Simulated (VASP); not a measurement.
# Sound and unsound inputs on MgS (Niningerite)

Aim: change the input of a sound run on MgS (Niningerite) piece by piece and see what each change does. All runs use PBE. The start is a cell from a database of measured crystal structures.

Calculated with VASP 6.6.1; PBE; plane waves and PAW (Mg, S).

## 1. Set-up

The structure is cubic, space group Fm-3m (No. 225). The conventional cell has a = 5.203 Å, b = 5.203 Å, c = 5.203 Å, α = 90.00°, β = 90.00°, γ = 90.00°. Mg has 6 S at 2.60 Å nearest. Nearest to S lie 6 Mg at 2.60 Å. Farther neighbours and most contacts between anions are not listed.

As a file:

```
Mg S
1.0
     0.00000    2.60165    2.60165
     2.60165    0.00000    2.60165
     2.60165    2.60165    0.00000
Mg S
1 1
Direct
  0.00000 0.00000 0.00000
  0.50000 0.50000 0.50000
```

## 2. Reference run

A single point gives energy, forces and stress at these settings. PBE, the usual starting point, adds the gradient of the density.

The input, INCAR:

```
SYSTEM = MgS
PREC = Accurate
ENCUT = 400
EDIFF = 1E-06
NELM = 100
ISMEAR = -1
SIGMA = 0.05
LREAL = .FALSE.
ALGO = Normal
GGA = PE
NBANDS = 10
LORBIT = 11
LWAVE = .FALSE.
LCHARG = .FALSE.
KPAR = 2
ISIF = 2
```

The input, POSCAR:

```
MgS
1.0
    0.0000000000      2.6016500000      2.6016500000
    2.6016500000      0.0000000000      2.6016500000
    2.6016500000      2.6016500000      0.0000000000
Mg S
1 1
Direct
    0.0000000000      0.0000000000      0.0000000000
    0.5000000000      0.5000000000      0.5000000000
```

The input, KPOINTS:

```
Automatic mesh
0
Gamma
6 6 6
0 0 0
```

Potentials, in the order of the species: Mg and S (PBE family, release 64).

On the command line:

```console
mpirun -np 2 vasp_std
```

What it wrote:

```text
[banner, memory and clock lines left out]
running    2 mpi-ranks, on    1 nodes
 distrk:  each k-point on    1 cores,    2 groups
 distr:  one band on    1 cores,    1 groups

 POSCAR found type information on POSCAR MgS
 POSCAR found :  2 types and       2 ions
 LDA part: xc-table for (Slater+PW92), standard interpolation
 POSCAR, INCAR and KPOINTS ok, starting setup
 FFT: planning ... GRIDC
 FFT: planning ... GRID_SOFT
 FFT: planning ... GRID
 WAVECAR not read
 entering main loop
       N       E                     dE             d eps       ncg     rms          rms(c)
DAV:   1     0.196609575824E+02    0.19661E+02   -0.32170E+03   328   0.520E+02
DAV:   2    -0.766014370587E+01   -0.27321E+02   -0.24384E+02   422   0.968E+01
DAV:   3    -0.889787545724E+01   -0.12377E+01   -0.12364E+01   368   0.226E+01
DAV:   4    -0.890516432303E+01   -0.72889E-02   -0.72873E-02   394   0.214E+00
DAV:   5    -0.890522317966E+01   -0.58857E-04   -0.58856E-04   410   0.184E-01    0.440E+00
DAV:   6    -0.853920633587E+01    0.36602E+00   -0.82675E-01   336   0.385E+00    0.345E+00
DAV:   7    -0.849898004240E+01    0.40226E-01   -0.22567E-01   376   0.220E+00    0.229E+00
DAV:   8    -0.849912276756E+01   -0.14273E-03   -0.14837E-02   358   0.805E-01    0.100E+00
DAV:   9    -0.849884531354E+01    0.27745E-03   -0.79035E-04   366   0.177E-01    0.343E-01
DAV:  10    -0.849886605916E+01   -0.20746E-04   -0.23208E-04   362   0.754E-02    0.383E-02
DAV:  11    -0.849886272799E+01    0.33312E-05   -0.23699E-05   354   0.228E-02    0.207E-02
DAV:  12    -0.849886261236E+01    0.11563E-06   -0.65977E-07   182   0.550E-03
   1 F= -.84988626E+01 E0= -.84988626E+01  d E =-.153922E-10
```

Wall time 1.8 s (2 MPI ranks of Intel Xeon 6975P-C (Granite Rapids), shared host); peak memory 0.23 GiB; 2.1 s of CPU time.

Lines that name or quote the potential files are left out of all logs, and their timing lines are given in words.

From OUTCAR (step 2):

```text
ion  position               nearest neighbor table
   1  0.000  0.000  0.000-   2 2.60   2 2.60   2 2.60   2 2.60   2 2.60   2 2.60
   2  0.500  0.500  0.500-   1 2.60   1 2.60   1 2.60   1 2.60   1 2.60   1 2.60

  LATTYP: Found a face centered cubic cell.
 ALAT       =     5.2033000000

 Subroutine GETGRP returns: Found 48 space group operations
 (whereof 48 operations were pure point group operations)

The static configuration has the point symmetry O_h .

 Found     16 irreducible k-points:

   k-points           NKPTS =     16   k-points in BZ     NKDIM =     16   number of bands    NBANDS=     10

   dimension x,y,z NGX =    24 NGY =   24 NGZ =   24
   dimension x,y,z NGXF=    48 NGYF=   48 NGZF=   48

   ENCUT  =  400.0 eV  29.40 Ry    5.42 a.u.   6.00  6.00  6.00*2*pi/ulx,y,z

   NELECT =       8.0000    total number of electrons

 k-points in reciprocal lattice and weights: Automatic mesh
   0.00000000  0.00000000  0.00000000       0.005
   0.16666667  0.00000000  0.00000000       0.037
   0.33333333  0.00000000  0.00000000       0.037
   0.50000000  0.00000000  0.00000000       0.019
   0.16666667  0.16666667  0.00000000       0.028
   0.33333333  0.16666667  0.00000000       0.111
   0.50000000  0.16666667  0.00000000       0.111
  -0.33333333  0.16666667  0.00000000       0.111
  -0.16666667  0.16666667  0.00000000       0.056
[...]
-0.33333333  0.33333333  0.16666667       0.111
  -0.33333333  0.50000000  0.16666667       0.056

 average (electrostatic) potential at core
       1 -36.8974       2 -86.1243

 E-fermi :   4.8120

 k-point     1 :       0.0000    0.0000    0.0000
  band No.  band energies     occupation
      1      -8.9392      2.00000
      2       3.7283      2.00000
      3       3.7283      2.00000
      4       3.7283      2.00000
      5       7.4372      0.00000
      6      11.6812      0.00000
      7      11.6812      0.00000
      8      11.6812      0.00000
      9      14.0767      0.00000
    ...

 k-point     2 :       0.1667    0.0000    0.0000
  band No.  band energies     occupation
      1      -8.6755      2.00000
      2       2.0997      2.00000
      3       3.5596      2.00000
      4       3.5596      2.00000
      5       8.5358      0.00000
      6      11.3846      0.00000
      7      11.9421      0.00000
      8      11.9421      0.00000
      9      13.3757      0.00000
    ...

 k-point     3 :       0.3333    0.0000    0.0000
  band No.  band energies     occupation
      1      -8.0394      2.00000
      2      -0.1119      2.00000
      3       3.2676      2.00000
      4       3.2676      2.00000
      5       8.5102      0.00000
      6      11.0660      0.00000
      7      11.0660      0.00000
      8      13.0729      0.00000
      9      15.2414      0.00000
    ...

  Total        0.1985444      0.1985444      0.1985444      0.0000000      0.0000000      0.0000000
  in kB        9.0321597      9.0321597      9.0321597      0.0000000      0.0000000      0.0000000
  external PRESSURE =       9.0321597 kB  Pullay stress =       0.0000000 kB

  energy-cutoff  :      400.00
  volume of cell :       35.22
      direct lattice vectors                 reciprocal lattice vectors
     0.000000000  2.601650000  2.601650000    -0.192185728  0.192185728  0.192185728
     2.601650000  0.000000000  2.601650000     0.192185728 -0.192185728  0.192185728
     2.601650000  2.601650000  0.000000000     0.192185728  0.192185728 -0.192185728

 POSITION                                       TOTAL-FORCE (eV/Angst)
 -----------------------------------------------------------------------------------
      0.00000      0.00000      0.00000         0.000000      0.000000      0.000000
      2.60165      2.60165      2.60165        -0.000000     -0.000000      0.000000
 -----------------------------------------------------------------------------------
    total drift:                               -0.000000     -0.000000      0.000000

  FREE ENERGIE OF THE ION-ELECTRON SYSTEM (eV)
  ---------------------------------------------------
  free  energy   TOTEN  =        -8.4988626124 eV

  energy  without entropy=       -8.4988626123  energy(sigma->0) =       -8.49886261

 total charge
# of ion       s       p       d       tot
------------------------------------------
    1        0.136   0.128   0.040   0.304
    2        1.314   2.503   0.000   3.817
--------------------------------------------------
tot          1.450   2.630   0.040   4.120

[... 3 further parts left out ...]
```

The gap is read on the k-mesh alone, so it is an upper bound where the band edges lie off the mesh.

Numbers from this step:

| Item | Value |
| --- | --- |
| SCF cycles | 12 |
| electrons | 8 |
| bands | 10 |
| irreducible k-points | 16 |
| symmetry operations | 48 |
| free energy (TOTEN) | -8.499 eV |
| Fermi energy | 4.812 eV |
| pressure | 0.9032 GPa |
| metallic | no |
| valence top at k | 0, 0, 0 |
| conduction bottom at k | 0.5, 0.5, 0 |
| least direct gap at k | 0, 0, 0 |
| gap on the k-mesh | 2.773 eV |
| least direct gap on the k-mesh | 3.709 eV |

The pressure is 0.90 GPa and the largest force 0.000 eV/Å, so the cell is not at a minimum at these settings.

## 3. A single point (PBE), changed input

A single point gives energy, forces and stress at these settings. Some settings are moved from the usual, to see what they do.

The input, INCAR:

```
SYSTEM = MgS
PREC = Accurate
ENCUT = 600
EDIFF = 1E-06
NELM = 100
ISMEAR = -1
SIGMA = 0.05
LREAL = .FALSE.
ALGO = Fast
GGA = PE
NBANDS = 10
LORBIT = 11
LWAVE = .FALSE.
LCHARG = .FALSE.
KPAR = 2
ISIF = 2
MAXMIX = 5
```

POSCAR is that of step 2.

KPOINTS is that of step 2.

On the command line:

```console
mpirun -np 2 vasp_std
```

What it wrote:

```text
[... set-up lines as in an earlier step ...]
 entering main loop
       N       E                     dE             d eps       ncg     rms          rms(c)
DAV:   1     0.292313843557E+02    0.29231E+02   -0.39513E+03   320   0.742E+02
DAV:   2    -0.713483444383E+01   -0.36366E+02   -0.33618E+02   404   0.111E+02
DAV:   3    -0.889493880133E+01   -0.17601E+01   -0.17570E+01   388   0.275E+01
DAV:   4    -0.890651172773E+01   -0.11573E-01   -0.11571E-01   408   0.252E+00
DAV:   5    -0.890660530809E+01   -0.93580E-04   -0.93577E-04   394   0.213E-01    0.440E+00
RMM:   6    -0.853912824078E+01    0.36748E+00   -0.37324E-01   325   0.298E+00    0.350E+00
RMM:   7    -0.849999074424E+01    0.39137E-01   -0.18622E-01   332   0.225E+00    0.216E+00
RMM:   8    -0.850058398220E+01   -0.59324E-03   -0.15684E-02   342   0.908E-01    0.581E-01
RMM:   9    -0.849953879740E+01    0.10452E-02   -0.25310E-03   357   0.329E-01    0.215E-01
RMM:  10    -0.849957037602E+01   -0.31579E-04   -0.78665E-04   370   0.187E-01    0.984E-02
RMM:  11    -0.849957584035E+01   -0.54643E-05   -0.74739E-05   375   0.717E-02    0.525E-02
RMM:  12    -0.849957655589E+01   -0.71554E-06   -0.17835E-05   362   0.360E-02    0.558E-03
RMM:  13    -0.849957708935E+01   -0.53346E-06   -0.47486E-06   320   0.173E-02
   1 F= -.84995771E+01 E0= -.84995771E+01  d E =-.940054E-10
```

Elapsed: 3.2 s, on 2 MPI ranks; peak memory 0.29 GiB; 5 s of CPU time.

Parts of OUTCAR (step 3):

```text
The static configuration has the point symmetry O_h .

 Found     16 irreducible k-points:

   dimension x,y,z NGX =    30 NGY =   30 NGZ =   30
   dimension x,y,z NGXF=    60 NGYF=   60 NGZF=   60

   ENCUT  =  600.0 eV  44.10 Ry    6.64 a.u.   7.35  7.35  7.35*2*pi/ulx,y,z

   NELECT =       8.0000    total number of electrons

 E-fermi :   4.7160

 k-point     1 :       0.0000    0.0000    0.0000
  band No.  band energies     occupation
      1      -8.9396      2.00000
      2       3.7270      2.00000
      3       3.7270      2.00000
      4       3.7270      2.00000
      5       7.4365      0.00000
      6      11.6801      0.00000
      7      11.6801      0.00000
      8      11.6801      0.00000
      9      14.0752      0.00000
    ...

 k-point     2 :       0.1667    0.0000    0.0000
  band No.  band energies     occupation
      1      -8.6760      2.00000
      2       2.0988      2.00000
      3       3.5584      2.00000
      4       3.5584      2.00000
      5       8.5350      0.00000
      6      11.3837      0.00000
      7      11.9411      0.00000
      8      11.9411      0.00000
      9      13.3748      0.00000
    ...

  Total        0.2014398      0.2014398      0.2014398      0.0000000      0.0000000     -0.0000000
  in kB        9.1638791      9.1638791      9.1638791      0.0000000      0.0000000     -0.0000000
  external PRESSURE =       9.1638791 kB  Pullay stress =       0.0000000 kB

  energy-cutoff  :      600.00
  volume of cell :       35.22
      direct lattice vectors                 reciprocal lattice vectors
     0.000000000  2.601650000  2.601650000    -0.192185728  0.192185728  0.192185728
     2.601650000  0.000000000  2.601650000     0.192185728 -0.192185728  0.192185728
     2.601650000  2.601650000  0.000000000     0.192185728  0.192185728 -0.192185728

 POSITION                                       TOTAL-FORCE (eV/Angst)
 -----------------------------------------------------------------------------------
      0.00000      0.00000      0.00000         0.000000     -0.000000      0.000000
      2.60165      2.60165      2.60165        -0.000000      0.000000     -0.000000
 -----------------------------------------------------------------------------------
    total drift:                               -0.000000     -0.000000      0.000000

  FREE ENERGIE OF THE ION-ELECTRON SYSTEM (eV)
  ---------------------------------------------------
  free  energy   TOTEN  =        -8.4995770894 eV

  energy  without entropy=       -8.4995770893  energy(sigma->0) =       -8.49957709

 total charge
# of ion       s       p       d       tot
------------------------------------------
    1        0.136   0.127   0.040   0.303
    2        1.313   2.504   0.000   3.817
--------------------------------------------------
tot          1.450   2.631   0.040   4.121

[... 5 parts as in an earlier step ...]

[... 5 further parts left out ...]
```

ALGO and MAXMIX act on the way to self-consistency or on speed; a fully converged result doesn't depend on them, though slow mixing can meet EDIFF with the stress still off.

Numbers from this step:

```yaml
scf_cycles: 13
free_energy_toten: -8.500 eV
fermi_energy: 4.716 eV
pressure: 0.9164 GPa
gap_on_the_k_mesh: 2.774 eV
```

Against the reference run the energy at zero smearing moves by -0.36 meV an atom and the pressure by +0.01 GPa.

## 4. A single point (PBE), changed input, try 2

This step: PBE, DFT+U; plane waves and PAW (Mg, S) (VASP 6.6.1).

This run is made with a changed input; what comes of it follows.

The input, INCAR:

```
SYSTEM = MgS
PREC = Accurate
ENCUT = 400
EDIFF = 1E-06
NELM = 89
ISMEAR = -1
SIGMA = 0.05
LREAL = .FALSE.
ALGO = Normal
GGA = PE
NBANDS = 10
LORBIT = 11
LWAVE = .FALSE.
LCHARG = .FALSE.
KPAR = 2
ISIF = 2
LDAU = .TRUE.
LDAUTYPE = 2
LDAUL = 2 2 2 2 2
LDAUU = 4
```

POSCAR is that of step 3.

KPOINTS is that of step 3.

On the command line:

```console
mpirun -np 2 vasp_std
```

What it wrote:

```text
[banner, memory and clock lines left out]
running    2 mpi-ranks, on    1 nodes
[...]
|                                                                             |
|     EEEEEEE  RRRRRR   RRRRRR   OOOOOOO  RRRRRR      ###     ###     ###     |
|     E        R     R  R     R  O     O  R     R     ###     ###     ###     |
|     E        R     R  R     R  O     O  R     R     ###     ###     ###     |
|     EEEEE    RRRRRR   RRRRRR   O     O  RRRRRR       #       #       #      |
|     E        R   R    R   R    O     O  R   R                               |
|     E        R    R   R    R   O     O  R    R      ###     ###     ###     |
|     EEEEEEE  R     R  R     R  OOOOOOO  R     R     ###     ###     ###     |
|                                                                             |
|     Error reading item LDAUU from file INCAR.                               |
|     Error code was IERR= 5 ... .                                            |
|                                                                             |
|       ---->  I REFUSE TO CONTINUE WITH THIS SICK JOB ... BYE!!! <----       |
|                                                                             |

1
1
```

Wall time 2.6 s (2 MPI ranks).

The input was rejected at the start.

VASP's message: “Error reading item LDAUU from file INCAR. Error code was IERR= 5 ... .”. No number of this run is used.

The fault in the input: wrong count of Hubbard values (LDAU = true, LDAUTYPE = 2, LDAUL = "2 2 2 2 2" and LDAUU = "4"). LDAUL, LDAUU and LDAUJ need one entry a species.

## 5. A single point (PBE), changed input, try 3

This step: PBE; plane waves and PAW (Mg, S) (VASP 6.6.1).

A single point gives energy, forces and stress at these settings. Some settings are moved from the usual, to see what they do.

The input, INCAR:

```
SYSTEM = MgS
PREC = High
ENCUT = 350
EDIFF = 1E-06
NELM = 100
ISMEAR = -1
SIGMA = 0.05
LREAL = .FALSE.
ALGO = Normal
GGA = PE
NBANDS = 10
LORBIT = 11
LWAVE = .FALSE.
LCHARG = .FALSE.
KPAR = 2
ISIF = 2
```

POSCAR is that of step 4.

KPOINTS is that of step 4.

On the command line:

```console
mpirun -np 2 vasp_std
```

What it wrote:

```text
[... set-up lines as in an earlier step ...]
 entering main loop
       N       E                     dE             d eps       ncg     rms          rms(c)
DAV:   1     0.992978528533E+01    0.99298E+01   -0.31296E+03   368   0.466E+02
DAV:   2    -0.828517630543E+01   -0.18215E+02   -0.17592E+02   410   0.846E+01
DAV:   3    -0.890172559934E+01   -0.61655E+00   -0.61606E+00   378   0.161E+01
DAV:   4    -0.890507483507E+01   -0.33492E-02   -0.33491E-02   410   0.142E+00
DAV:   5    -0.890509839017E+01   -0.23555E-04   -0.23555E-04   400   0.110E-01    0.439E+00
DAV:   6    -0.853909411363E+01    0.36600E+00   -0.82838E-01   340   0.385E+00    0.344E+00
DAV:   7    -0.849886170458E+01    0.40232E-01   -0.22438E-01   374   0.219E+00    0.228E+00
DAV:   8    -0.849900846158E+01   -0.14676E-03   -0.14725E-02   360   0.803E-01    0.100E+00
DAV:   9    -0.849874073311E+01    0.26773E-03   -0.77612E-04   352   0.176E-01    0.340E-01
DAV:  10    -0.849876279111E+01   -0.22058E-04   -0.21976E-04   360   0.735E-02    0.366E-02
DAV:  11    -0.849875961897E+01    0.31721E-05   -0.23102E-05   378   0.224E-02    0.203E-02
DAV:  12    -0.849875949249E+01    0.12648E-06   -0.64640E-07   184   0.541E-03
   1 F= -.84987595E+01 E0= -.84987595E+01  d E =-.105583E-09
```

The job ended after 1.4 s (2 MPI ranks; peak memory 0.22 GiB; 1.6 s of CPU time).

OUTCAR, selected parts (step 5):

```text
The static configuration has the point symmetry O_h .

 Found     16 irreducible k-points:

   dimension x,y,z NGX =    24 NGY =   24 NGZ =   24
   dimension x,y,z NGXF=    36 NGYF=   36 NGZF=   36

   ENCUT  =  350.0 eV  25.72 Ry    5.07 a.u.   5.61  5.61  5.61*2*pi/ulx,y,z

   NELECT =       8.0000    total number of electrons

 E-fermi :   4.7113

 k-point     1 :       0.0000    0.0000    0.0000
  band No.  band energies     occupation
      1      -8.9390      2.00000
      2       3.7284      2.00000
      3       3.7284      2.00000
      4       3.7284      2.00000
      5       7.4373      0.00000
      6      11.6823      0.00000
      7      11.6823      0.00000
      8      11.6823      0.00000
      9      14.0800      0.00000
    ...

 k-point     2 :       0.1667    0.0000    0.0000
  band No.  band energies     occupation
      1      -8.6754      2.00000
      2       2.0999      2.00000
      3       3.5597      2.00000
      4       3.5597      2.00000
      5       8.5360      0.00000
      6      11.3857      0.00000
      7      11.9435      0.00000
      8      11.9435      0.00000
      9      13.3780      0.00000
    ...

  Total        0.2014433      0.2014433      0.2014433      0.0000000      0.0000000     -0.0000000
  in kB        9.1640365      9.1640365      9.1640365      0.0000000      0.0000000     -0.0000000
  external PRESSURE =       9.1640365 kB  Pullay stress =       0.0000000 kB

  energy-cutoff  :      350.00
  volume of cell :       35.22
      direct lattice vectors                 reciprocal lattice vectors
     0.000000000  2.601650000  2.601650000    -0.192185728  0.192185728  0.192185728
     2.601650000  0.000000000  2.601650000     0.192185728 -0.192185728  0.192185728
     2.601650000  2.601650000  0.000000000     0.192185728  0.192185728 -0.192185728

 POSITION                                       TOTAL-FORCE (eV/Angst)
 -----------------------------------------------------------------------------------
      0.00000      0.00000      0.00000         0.000000      0.000000     -0.000000
      2.60165      2.60165      2.60165        -0.000000     -0.000000      0.000000
 -----------------------------------------------------------------------------------
    total drift:                               -0.000000     -0.000000     -0.000000

  FREE ENERGIE OF THE ION-ELECTRON SYSTEM (eV)
  ---------------------------------------------------
  free  energy   TOTEN  =        -8.4987594925 eV

  energy  without entropy=       -8.4987594924  energy(sigma->0) =       -8.49875949

 total charge
# of ion       s       p       d       tot
------------------------------------------
    1        0.136   0.128   0.040   0.304
    2        1.314   2.502   0.000   3.816
--------------------------------------------------
tot          1.450   2.630   0.040   4.120

[... 5 parts as in an earlier step ...]

[... 5 further parts left out ...]
```

The cutoff falls from 400 to 350 eV, which shrinks the basis; the stress suffers most (Pulay stress), and PAW energies need not rise evenly as the basis shrinks. PREC = High changes the FFT grids.

Numbers from this step:

| Property | Result |
| --- | --- |
| SCF cycles | 12 |
| free energy (TOTEN) | -8.499 eV |
| Fermi energy | 4.711 eV |

Against the reference run the energy at zero smearing moves by +0.05 meV an atom and the pressure by +0.01 GPa.

[end of part 1 of 3]

[Lines on the potential files, build, host, timing and source positions are cut from VASP's logs without a mark.]

[Logs are printed without paths, hosts, clocks, repeated set-up lines and the standing remarks that a program may print on its own settings, such as how far it seeks lower states.]

[Hosts, paths, dates, database ids (printed as entryN), source tags and the programs' standing remarks are cut or masked in the printed files.]

[A measured line is paired with the nearest computed mode of its activity, which favours agreement.]

[In band tables of VASP the shares of atoms and orbitals are scaled to a sum of 1 inside the atoms' spheres.]
